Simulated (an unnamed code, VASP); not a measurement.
# MoCl6 in two plane-wave programs

Wanted: the spread between two codes on one cell, functional and k mesh. The cell is taken from a series of runs on this material, whose earlier steps may have relaxed, scaled, displaced or heated it; both programs get it as it stands.

Program: the unnamed code. Level of theory: plane waves, with VASP 6.6.1 beside it; HSE06 with D3(BJ). Results are calculated unless marked as measured.

### 1. Set-up

Symmetry: P-31m, No. 162, trigonal system. The conventional cell has a = 6.173 Å, b = 6.173 Å, c = 5.666 Å, α = 90.00°, β = 90.00°, γ = 120.00°. Nearest to Mo lie 6 Cl at 2.29 Å. Nearest to Cl lie 1 Mo at 2.29 Å. Farther neighbours and most contacts between anions are not listed.

### 2. The unnamed code: single point, HSE06 with D3(BJ)

Unnamed-code runs on PAW files that the input asks for by source.

A single point takes one fixed geometry, so differences don't come from the geometry; what else differs is listed under the comparison.

Contents of input.yaml:

```yaml
crystal:
  lattice:
    - [6.1734763146, 0.0, 0.0]
    - [-3.0867381573, 5.3463873181, 0.0]
    - [0.0, 0.0, 5.66591942]
  atoms:
    - { symbol: Mo, position: [0.0, 0.0, 0.5] }
    - { symbol: Cl, position: [0.30360714, 0.30360714, 0.26628799] }
    - { symbol: Cl, position: [1.0, 0.69639286, 0.26628799] }
    - { symbol: Cl, position: [0.69639286, 0.0, 0.26628799] }
    - { symbol: Cl, position: [1.0, 0.30360714, 0.73371201] }
    - { symbol: Cl, position: [0.30360714, 0.0, 0.73371201] }
    - { symbol: Cl, position: [0.69639286, 0.69639286, 0.73371201] }
kpoints:
  mp_grid: { grid: [2, 2, 2] }
hamiltonian:
  xc: hse06
  pseudopotentials: { kind: paw, source: dft }
  dispersion: d3bj
scf:
  occupations: { method: fixed }
  n_extra_bands: 6
  lower_state_search: "off"
  convergence: { dr2_threshold: 1.0e-09 }
output:
  eigenvalues: true
```

Launch:

```sh
dft run input.yaml --threads 4 --pin off --max-ram 18432MiB --backend cpu --events-out ev --progress --plain --runs-dir out
```

Numbers of over 12 decimals in the logs are rounded to 6 here.

Output:

```text
scf.n_extra_bands = 6 over 28 filled bands (N_el = 56.0): the run solves 34 bands
exact exchange: scf.exx.singularity resolves to wigner_seitz, which cuts the screened interaction at the faces of the exchange supercell's Wigner-Seitz cell, so that each pair interacts once, at the shortest of its separations (the periodic images that this leaves out come, for a point-like exchange hole, to about 0.001 eV on a filled level). The cut falls within the interaction's reach, and what an exchange supercel [...]
Engine: dft, aarch64-unknown-linux-gnu
Pseudopotentials: kind: paw
Pseudopotential: Mo, paw, valence charge 14, recommended cutoff 500 eV (normal), Mo.paw
Pseudopotential: Cl, paw, valence charge 7, recommended cutoff 660 eV (normal), Cl.paw
Functional definition: HSE06
  parameter a = 0.25
  parameter omega = 0.11/bohr
  exchange = pbe_x - a*pbe_x_sr(omega) + a*exact_x_sr(omega)
  correlation = pbe_c
davidson cushion auto → on  (no smearing: the cushion is to keep the highest requested band from converging to the state above it; pin scf.eigensolver.cushion to override)
Crystal: 7 atoms, lattice volume = 187.008 Å³
Basis set: ecut = 660 eV, 7253 PW (Γ)
Bands: 34, of which v1, the nominal top of the filled ones, is band 28 counted from 1 (27 counted from 0)
Symmetry: 12 space group operations
Space group: P-31m (ITA 162), of the structure as read, at distance tolerance 5.7e-5 Å
k-points: 4 of 8
Non-local potential: Mo, projectors of the file, l = 0: 3, l = 1: 3, l = 2: 2, l = 3: 2
Non-local potential: Cl, projectors of the file, l = 0: 2, l = 1: 2, l = 2: 2, l = 3: 1
PAW form: soft (Blöchl's): semilocal exchange-correlation on the pseudo side does not see the compensation charge
PAW frozen core: Mo, regenerated for the run's functional, and the local potential with it (the file was generated under x = pbe(κ = 0.804, μ = 0.219515), c = pbe(β = 0.066725))
PAW frozen core: Cl, regenerated for the run's functional, and the local potential with it (the file was generated under x = pbe(κ = 0.804, μ = 0.219515), c = pbe(β = 0.066725))
PAW one-centre angular grid: Mo, 590 points (default); XC on 64 Gauss nodes
PAW one-centre angular grid: Cl, 194 points (default); XC on 64 Gauss nodes
Initial density: superposition of atomic densities (chi_scale 0.1, normalization cell, long waves kept (reshape's long-wave potential 0.05 eV rms))
Initial wavefunctions: pseudopotential atomic-orbital guess
Functional: x = pbe(κ = 0.804, μ = 0.219515), c = pbe(β = 0.066725), warm-up for x = pbe(κ = 0.804, μ = 0.219515) + 0.25 (exact − pbe) at short range (hse, ω = 0.207870 Å⁻¹), c = pbe(β = 0.066725); HSE06 as pw.x's `hse` composes it (authors' and Libxc's form: `xc: wpbeh`)
SCF iter   1: F=—  HF=-11440.410694 eV  |F-HF|=—  |Δ(HF+E_count)|=         —  Δρ=4.59e-2  dr2=3.12e0  ethr=1.00e-1  ⟨swp⟩=5.2  Hψ=393  notcnv=0
preconditioner: auto → none  [insulator: Δε(μ)=0.885 eV  Ē_g=8.515 eV  n_scr=28 (ndim 8)  ℏωp=18.8 eV  f_vac=0.047]
SCF iter   2: F=—  HF=-11440.486468 eV  |F-HF|=—  |Δ(HF+E_count)|=   7.58e-2  Δρ=3.91e-2  dr2=5.92e0  ethr=5.58e-3  ⟨swp⟩=4.5  Hψ=418  notcnv=0  defer=2
SCF iter   3: F=—  HF=-11440.230309 eV  |F-HF|=—  |Δ(HF+E_count)|=   2.56e-1  Δρ=3.39e-2  dr2=5.16e0  ethr=5.58e-3  ⟨swp⟩=3.8  Hψ=352  notcnv=0
SCF iter   4: F=—  HF=-11439.705367 eV  |F-HF|=—  |Δ(HF+E_count)|=   5.25e-1  Δρ=1.17e-2  dr2=3.85e-1  ethr=5.58e-3  ⟨swp⟩=2.2  Hψ=301  notcnv=0
SCF iter   5: F=—  HF=-11439.665468 eV  |F-HF|=—  |Δ(HF+E_count)|=   3.99e-2  Δρ=3.76e-3  dr2=5.12e-2  ethr=6.88e-4  ⟨swp⟩=3.5  Hψ=315  notcnv=0  defer=1
iter 6 solved again at ethr=5.61e-6 eV; its pass at ethr=9.14e-5 eV (dr2=3.14e-3 eV) is discarded
SCF iter   6: F=—  HF=-11439.661152 eV  |F-HF|=—  |Δ(HF+E_count)|=   4.32e-3  Δρ=1.03e-3  dr2=2.90e-3  ethr=5.61e-6  ⟨swp⟩=4.5  Hψ=698  notcnv=0  defer=1
SCF iter   7: F=—  HF=-11439.660841 eV  |F-HF|=—  |Δ(HF+E_count)|=   3.11e-4  Δρ=3.99e-4  dr2=3.22e-4  ethr=5.17e-6  ⟨swp⟩=3.2  Hψ=345  notcnv=0
SCF iter   8: F=-11439.660708 eV  HF=-11439.660724 eV  |F-HF|=1.61e-5  |Δ(HF+E_count)|=   1.17e-4  Δρ=1.08e-4  dr2=2.06e-5  ethr=5.76e-7  ⟨swp⟩=3.5  Hψ=379  notcnv=0  defer=1
SCF 1 stopped early in 8 iterations: F = -11439.660708 eV  dr2 = 2.06e-5
  greatest PAW one-centre occupation: 0.985 electrons in one spin orbital (limit 2), on the Mo atom at site 0 (counted from 0), in its partial waves of l = 0
Initial density: handed on by an earlier stage of this run
Initial wavefunctions: those handed on with the density
Functional: x = pbe(κ = 0.804, μ = 0.219515) + 0.25 (exact − pbe) at short range (hse, ω = 0.207870 Å⁻¹), c = pbe(β = 0.066725); HSE06 as pw.x's `hse` composes it (authors' and Libxc's form: `xc: wpbeh`)
Exchange kernel: α = 0.2500, screened, ω = 0.2079 Å⁻¹, Wigner–Seitz truncation, v(0) = 967.9880 eV·Å³, q-mesh 2×2×2, nearest image of the exchange supercell L = 11.33 Å, pair-density grid 36×36×32, without the augmentation charges, whose exchange is taken in its separable form by FFT convolution over the k-point mesh (sized by the pseudopotential files, 45×45×48 at the most), smooth part of the exact exchange by density-matrix convolution
Frozen-core exchange: fock
SCF iter   1: F=—  HF=-11445.046457 eV  |F-HF|=—  |Δ(HF+E_count)|=         —  Δρ=1.61e-2  dr2=1.33e0  ethr=3.68e-7  ⟨swp⟩=9.8  Hψ=846  notcnv=0
preconditioner: auto → none  [insulator: Δε(μ)=2.427 eV  Ē_g=10.209 eV  n_scr=28 (ndim 8)  ℏωp=18.8 eV  f_vac=0.076]
[...]
SCF iter   6: F=—  HF=-11444.857200 eV  |F-HF|=—  |Δ(HF+E_count)|=   6.58e-4  Δρ=2.80e-4  dr2=2.44e-4  ethr=3.94e-8  ⟨swp⟩=4.2  Hψ=485  notcnv=0
SCF iter   7: F=-11444.857155 eV  HF=-11444.857158 eV  |F-HF|=3.12e-6  |Δ(HF+E_count)|=   4.17e-5  Δρ=2.95e-5  dr2=8.92e-6  ethr=3.94e-8  ⟨swp⟩=3.0  Hψ=394  notcnv=0
SCF 2 stopped early in 7 iterations: F = -11444.857155 eV  dr2 = 8.92e-6
  greatest PAW one-centre occupation: 0.984 electrons in one spin orbital (limit 2), on the Mo atom at site 0 (counted from 0), in its partial waves of l = 0
hybrid outer 1: dexx = +2.370e-2 eV, tail = 2.99e-5 eV
Exchange kernel: α = 0.2500, screened, ω = 0.2079 Å⁻¹, Wigner–Seitz truncation, v(0) = 967.9880 eV·Å³, q-mesh 2×2×2, nearest image of the exchange supercell L = 11.33 Å, pair-density grid 36×36×32, without the augmentation charges, whose exchange is taken in its separable form by FFT convolution over the k-point mesh (sized by the pseudopotential files, 45×45×48 at the most), smooth part of the exact exchange by density-matrix convolution
Frozen-core exchange: fock
SCF iter   1: F=—  HF=-11444.856851 eV  |F-HF|=—  |Δ(HF+E_count)|=         —  Δρ=4.27e-5  dr2=1.86e-6  ethr=2.67e-7  ⟨swp⟩=3.0  Hψ=313  notcnv=0
preconditioner: auto → none  [insulator: Δε(μ)=1.929 eV  Ē_g=9.894 eV  n_scr=28 (ndim 8)  ℏωp=18.8 eV  f_vac=0.080]
SCF iter   2: F=—  HF=-11444.856852 eV  |F-HF|=—  |Δ(HF+E_count)|=   9.99e-7  Δρ=2.04e-5  dr2=1.13e-6  ethr=2.82e-9  ⟨swp⟩=4.2  Hψ=419  notcnv=0
SCF iter   3: F=—  HF=-11444.856852 eV  |F-HF|=—  |Δ(HF+E_count)|=   1.56e-7  Δρ=6.91e-6  dr2=1.20e-7  ethr=1.79e-9  ⟨swp⟩=2.0  Hψ=300  notcnv=0
iter 4 solved again at ethr=1.51e-12 eV; its pass at ethr=1.97e-10 eV (dr2=8.45e-10 eV) is discarded
SCF iter   4: F=—  HF=-11444.856852 eV  |F-HF|=—  |Δ(HF+E_count)|=   1.27e-8  Δρ=9.15e-7  dr2=1.78e-8  ethr=1.71e-12 (applied; sched 1.51e-12)  ⟨swp⟩=4.5  Hψ=788  notcnv=0  defer=1
eigensolver tolerance schedule calibrated: the retry pair's looser diagonalisation under-reported the residual by θ = 0.27 (0.13/decade); ethr = c·dr2/N_el runs at the constant in force after the calibration composes with the one it found (an armed cap, an earlier calibration), c = 6.3e-2
SCF iter   5: F=—  HF=-11444.856852 eV  |F-HF|=—  |Δ(HF+E_count)|=   7.52e-8  Δρ=3.04e-6  dr2=4.21e-8  ethr=1.96e-12 (applied; sched 1.30e-12)  ⟨swp⟩=5.5  Hψ=546  notcnv=0  defer=3
SCF iter   6: F=—  HF=-11444.856852 eV  |F-HF|=—  |Δ(HF+E_count)|=   6.33e-9  Δρ=3.69e-7  dr2=1.28e-9  ethr=1.94e-12 (applied; sched 1.30e-12)  ⟨swp⟩=5.2  Hψ=528  notcnv=0
SCF iter   7: F=-11444.856852 eV  HF=-11444.856852 eV  |F-HF|=1.09e-11  |Δ(HF+E_count)|=  1.51e-10  Δρ=6.84e-8  dr2=5.17e-10  ethr=1.30e-12 (applied; sched 1.00e-12)  ⟨swp⟩=3.0  Hψ=353  notcnv=0
SCF 3 converged in 7 iterations: F = -11444.856852 eV  dr2 = 5.17e-10
hybrid outer 2: dexx = +1.424e-6 eV, tail = 3.84e-9 eV, Δε = 1.07e-3 eV (about 1.42e-5 eV left of the loop's levels)
hybrid SCF converged: 2 outer / 14 inner (+8 warm-up), last move |dexx| = 1.42e-6 eV, tail = 3.84e-9 eV
Stability not checked: this state was not tested for a lower state beside it, because the functional holds exact exchange (a hybrid, or Hartree-Fock), whose exchange loop this test does not read (fock_operator; see scf.lower_state_search)
Free energy (F): -11444.856852 eV
Frozen-core exchange: fock
Harris-Foulkes:  -11444.856852 eV  (|F-HF|=1.09e-11)
Internal energy: -11444.856852 eV  (E = F + TS)
E sigma→0 (E₀):  -11444.856852 eV
Fermi energy:    0.912053 eV
--- Per-component energies (eV) ---
  E_band       = -562.832371
  E_kinetic    = 1497.825191
  E_local      = -4148.214409  (includes V_loc(G=0)·N_el)
  E_nonlocal   = 547.662372
  E_hartree    = 1340.067739
  E_xc         = -853.296967
  E_vxc        = -811.594657  (∫ρ·V_xc dr)
  E_exx        = -131.202769  (= α·E_x^exact, valence–valence)
  E_paw        = -6984.871169  (= ΣΔE_a)
  E_vpaw       = -66.240763  (= ΣTr[D̂ρ^β])
  E_aug_tail   = 0.000084  (compensation charges beyond the density's cutoff)
  E_ewald      = -2710.118889
  E_disp       = -1.595251  (pairwise vdW)
  E_core_change = -1.112785  (= ΣΔE_core)
  E_smearing   = -0.000000  (= −TS)
  E_closure    = -0.000000  (closes the sum)
  Σ components = -11444.856852   (vs F -11444.856852, Δ=0.00e0)
--- Band table (eV) ---
  k-point 0: bands = [... 24 lower, 0.5966, 0.7544, 0.7544, 0.8795, 2.8418, 3.3768, 3.3768, 6.2772, ... 2 higher]
  k-point 1: bands = [... 24 lower, 0.6641, 0.6641, 0.6842, 0.6842, 3.1805, 3.1805, 3.2168, 6.7290, ... 2 higher]
  k-point 2: bands = [... 24 lower, 0.4928, 0.6226, 0.7158, 0.9121, 2.9331, 3.2119, 3.5725, 6.3387, ... 2 higher]
  k-point 3: bands = [... 24 lower, 0.3965, 0.5691, 0.6073, 0.7254, 2.9092, 3.2295, 3.6105, 6.1824, ... 2 higher]
```

It took 24 s on 4 threads of Arm Neoverse V1, shared host; peak memory 2.8 GiB.

### 3. VASP: single point, HSE06 with D3(BJ)

The same cell, functional and mesh now go to VASP, with its own data sets.

Lines of VASP's logs that name or quote its potential files are left out.

The run reads the wave functions of an earlier VASP run, which isn't shown here.

Contents of INCAR:

```
SYSTEM = MoCl6
PREC = Accurate
ENCUT = 400
EDIFF = 1E-06
NELM = 100
ISMEAR = 0
SIGMA = 0.01
LREAL = .FALSE.
ALGO = Normal
LHFCALC = .TRUE.
AEXX = 0.25
GGA = PE
HFSCREEN = 0.208
IVDW = 12
VDW_S6 = 1
VDW_S8 = 2.31
VDW_A1 = 0.383
VDW_A2 = 5.685
LASPH = .TRUE.
NBANDS = 35
PRECFOCK = Fast
LORBIT = 11
LWAVE = .FALSE.
LCHARG = .FALSE.
ISIF = 2
```

Contents of POSCAR:

```
MoCl6
1.0
    6.1734763146      0.0000000000      0.0000000000
   -3.0867381573      5.3463873181      0.0000000000
    0.0000000000      0.0000000000      5.6659194200
Mo Cl
1 6
Direct
    0.0000000000      0.0000000000      0.5000000000
    0.3036071400      0.3036071400      0.2662879900
    0.0000000000      0.6963928600      0.2662879900
    0.6963928600      0.0000000000      0.2662879900
    0.0000000000      0.3036071400      0.7337120100
    0.3036071400      0.0000000000      0.7337120100
    0.6963928600      0.6963928600      0.7337120100
```

Contents of KPOINTS:

```
Automatic mesh
0
Gamma
2 2 2
0 0 0
```

The projector-augmented-wave data sets are Mo_sv and Cl (PBE family, release 64).

Launch:

```sh
export OMP_NUM_THREADS=3
mpirun -np 1 vasp_std
```

Output:

```text
[banner, memory and clock lines left out]
running    1 mpi-ranks, on    1 nodes
 distrk:  each k-point on    1 cores,    1 groups
 distr:  one band on    1 cores,    1 groups
 Offloading initialized ...    1 GPUs detected
 POSCAR found type information on POSCAR MoCl
 POSCAR found :  2 types and       7 ions
 LDA part: xc-table for (Slater+PW92), standard interpolation
 found WAVECAR, reading the header
 POSCAR, INCAR and KPOINTS ok, starting setup
 FFT: planning ... GRIDC
 FFT: planning ... GRID_SOFT
 FFT: planning ... GRID
 reading WAVECAR
 the WAVECAR file was read successfully
 initial charge from wavefunction
 entering main loop
       N       E                     dE             d eps       ncg     rms          rms(c)
DAV:   1    -0.337427252417E+02   -0.33743E+02   -0.10207E+00   283   0.610E+00    0.394E+00
DAV:   2    -0.335472118200E+02    0.19551E+00   -0.59585E-01   280   0.610E+00    0.192E+00
DAV:   3    -0.335580273183E+02   -0.10815E-01   -0.39617E-02   286   0.174E+00    0.595E-01
DAV:   4    -0.335619033481E+02   -0.38760E-02   -0.17460E-02   292   0.748E-01    0.361E-01
DAV:   5    -0.335599663661E+02    0.19370E-02   -0.61138E-03   283   0.629E-01    0.229E-01
DAV:   6    -0.335602808695E+02   -0.31450E-03   -0.40863E-04   298   0.154E-01    0.128E-01
DAV:   7    -0.335602759713E+02    0.48982E-05   -0.20513E-04   292   0.105E-01    0.485E-02
DAV:   8    -0.335602560505E+02    0.19921E-04   -0.52581E-05   295   0.606E-02    0.428E-02
DAV:   9    -0.335602604311E+02   -0.43806E-05   -0.58878E-06   301   0.161E-02    0.242E-02
DAV:  10    -0.335602600451E+02    0.38597E-06   -0.30253E-06   298   0.135E-02
   1 F= -.35155196E+02 E0= -.35155196E+02  d E =-.112947E-82
```

From OUTCAR (step 3):

```text
ion  position               nearest neighbor table
   1  0.000  0.000  0.500-   2 2.29   3 2.29   5 2.29   7 2.29   6 2.29   4 2.29
   2  0.304  0.304  0.266-   1 2.29
   3  0.000  0.696  0.266-   1 2.29
   4  0.696  0.000  0.266-   1 2.29
   5  0.000  0.304  0.734-   1 2.29
   6  0.304  0.000  0.734-   1 2.29
   7  0.696  0.696  0.734-   1 2.29

  LATTYP: Found a hexagonal cell.
 ALAT       =     6.1734763146
 C/A-ratio  =     0.9177842647

 Subroutine GETGRP returns: Found 12 space group operations
 (whereof 12 operations were pure point group operations)

The static configuration has the point symmetry D_3d.

 Found      4 irreducible k-points:

   k-points           NKPTS =      4   k-points in BZ     NKDIM =      8   number of bands    NBANDS=     35

   dimension x,y,z NGX =    40 NGY =   40 NGZ =   40
   dimension x,y,z NGXF=    80 NGYF=   80 NGZF=   80

   ENCUT  =  400.0 eV  29.40 Ry    5.42 a.u.  10.07 10.07  9.24*2*pi/ulx,y,z

   NELECT =      56.0000    total number of electrons

 k-points in reciprocal lattice and weights: Automatic mesh
   0.00000000  0.00000000  0.00000000       0.125
   0.50000000  0.00000000  0.00000000       0.375
   0.00000000  0.00000000  0.50000000       0.125
   0.50000000  0.00000000  0.50000000       0.375

  exchange ACFDT corr.  =         0.00000000  see jH, gK, PRB 81, 115126

 average (electrostatic) potential at core
       1 -78.3163       2 -90.1187       3 -90.1187       4 -90.1187       5 -90.1187
       6 -90.1187       7 -90.1187

 E-fermi :  -0.6718

 k-point     1 :       0.0000    0.0000    0.0000
  band No.  band energies     occupation
    ...
     24      -1.1231      2.00000
     25      -1.1231      2.00000
     26      -0.9582      2.00000
     27      -0.9582      2.00000
     28      -0.8336      2.00000
     29       1.1316      0.00000
     30       1.6650      0.00000
     31       1.6650      0.00000
     32       4.5766      0.00000
     33       4.5766      0.00000
    ...

 k-point     2 :       0.5000    0.0000    0.0000
  band No.  band energies     occupation
    ...
     24      -1.3349      2.00000
     25      -1.2269      2.00000
     26      -1.0967      2.00000
     27      -0.9981      2.00000
     28      -0.8077      2.00000
     29       1.2223      0.00000
     30       1.4997      0.00000
     31       1.8599      0.00000
     32       4.6381      0.00000
     33       5.0169      0.00000
    ...

 k-point     3 :       0.0000    0.0000    0.5000
  band No.  band energies     occupation
    ...
     24      -1.2125      2.00000
     25      -1.0492      2.00000
     26      -1.0492      2.00000
     27      -1.0353      2.00000
     28      -1.0353      2.00000
     29       1.4692      0.00000
     30       1.4692      0.00000
     31       1.5048      0.00000
     32       5.0297      0.00000
     33       5.0297      0.00000
    ...

 Edisp (eV)   -1.59494

  Total      -2.28437    -2.28437    -2.19572     0.00000     0.00000     0.00000
  in kB     -19.57117   -19.57117   -18.81166     0.00000     0.00000     0.00000
  external pressure =      -19.32 kB  Pullay stress =        0.00 kB

  energy-cutoff  :      400.00
  volume of cell :      187.01
      direct lattice vectors                 reciprocal lattice vectors
     6.173476315  0.000000000  0.000000000     0.161983289  0.093521096 -0.000000000
    -3.086738157  5.346387318  0.000000000     0.000000000  0.187042191  0.000000000
     0.000000000  0.000000000  5.665919420     0.000000000 -0.000000000  0.176493862

 POSITION                                       TOTAL-FORCE (eV/Angst)
 -----------------------------------------------------------------------------------
      0.00000      0.00000      2.83296         0.000000      0.000000      0.000000
      0.93716      1.62320      1.50877        -0.161549     -0.279810      0.225485
     -2.14958      3.72319      1.50877        -0.161549      0.279810      0.225485
      4.29916      0.00000      1.50877         0.323097      0.000000      0.225485
     -0.93716      1.62320      4.15715         0.161549     -0.279810     -0.225485
      1.87431      0.00000      4.15715        -0.323097      0.000000     -0.225485
      2.14958      3.72319      4.15715         0.161549      0.279810     -0.225485
 -----------------------------------------------------------------------------------
    total drift:                                0.000000     -0.000000     -0.000001

  FREE ENERGIE OF THE ION-ELECTRON SYSTEM (eV)
  ---------------------------------------------------
  free  energy   TOTEN  =       -35.1551956333 eV

  energy  without entropy=      -35.1551956333  energy(sigma->0) =      -35.15519563

 total charge
# of ion       s       p       d       tot
------------------------------------------
    1        2.354   6.298   3.318  11.970
    2        1.607   3.496   0.000   5.103
    3        1.607   3.496   0.000   5.103
    4        1.607   3.496   0.000   5.103
    5        1.607   3.496   0.000   5.103
    6        1.607   3.496   0.000   5.103
    7        1.607   3.496   0.000   5.103
--------------------------------------------------
tot         11.998  27.274   3.318  42.591

[... 1 further part left out ...]
```

This run has no spin polarisation, so a moment on Mo, if there is one, isn't seen.

### 4. Side by side

Known differences besides the potentials themselves: exact exchange at q = 0 is treated differently, which shows on coarse meshes; VASP keeps PBE cores, the unnamed code makes them for the functional; fixed occupations in the unnamed code, narrow Gaussian smearing in VASP; the cutoff is 660 eV in the unnamed code and 400 eV in VASP; VASP takes a coarser grid for exact exchange (PRECFOCK = Fast). Total energies have different zeros and are not compared.

Compared:

```tsv
quantity	unnamed code	VASP	difference
gap on the k mesh (eV)	1.930	1.939	-0.010
```

A gap on the mesh is an upper bound, since the band edges may lie between its points.

### 5. Results

```yaml
difference_in_gap_on_the_k_mesh_single_point_hse06_with_d3_bj: -0.0096 eV
```

What this shows: The difference in gap on the k mesh is -0.0096 eV (single point, HSE06 with D3(BJ)), within the 0.08 eV picked in this series as the mark of a large difference. Such differences can come from data sets, numerical settings and the points named under the comparisons, not from the functional's error against experiment.

[Lines on the potential files, build, host, timing and source positions are cut from VASP's logs without a mark.]

[Logs are printed without paths, hosts, clocks, repeated set-up lines and the standing remarks that a program may print on its own settings, such as how far it seeks lower states.]

[Hosts, paths, dates, database ids (printed as entryN), source tags and the programs' standing remarks are cut or masked in the printed files.]

[VASP runs that did not converge can be left out without a line of their own.]
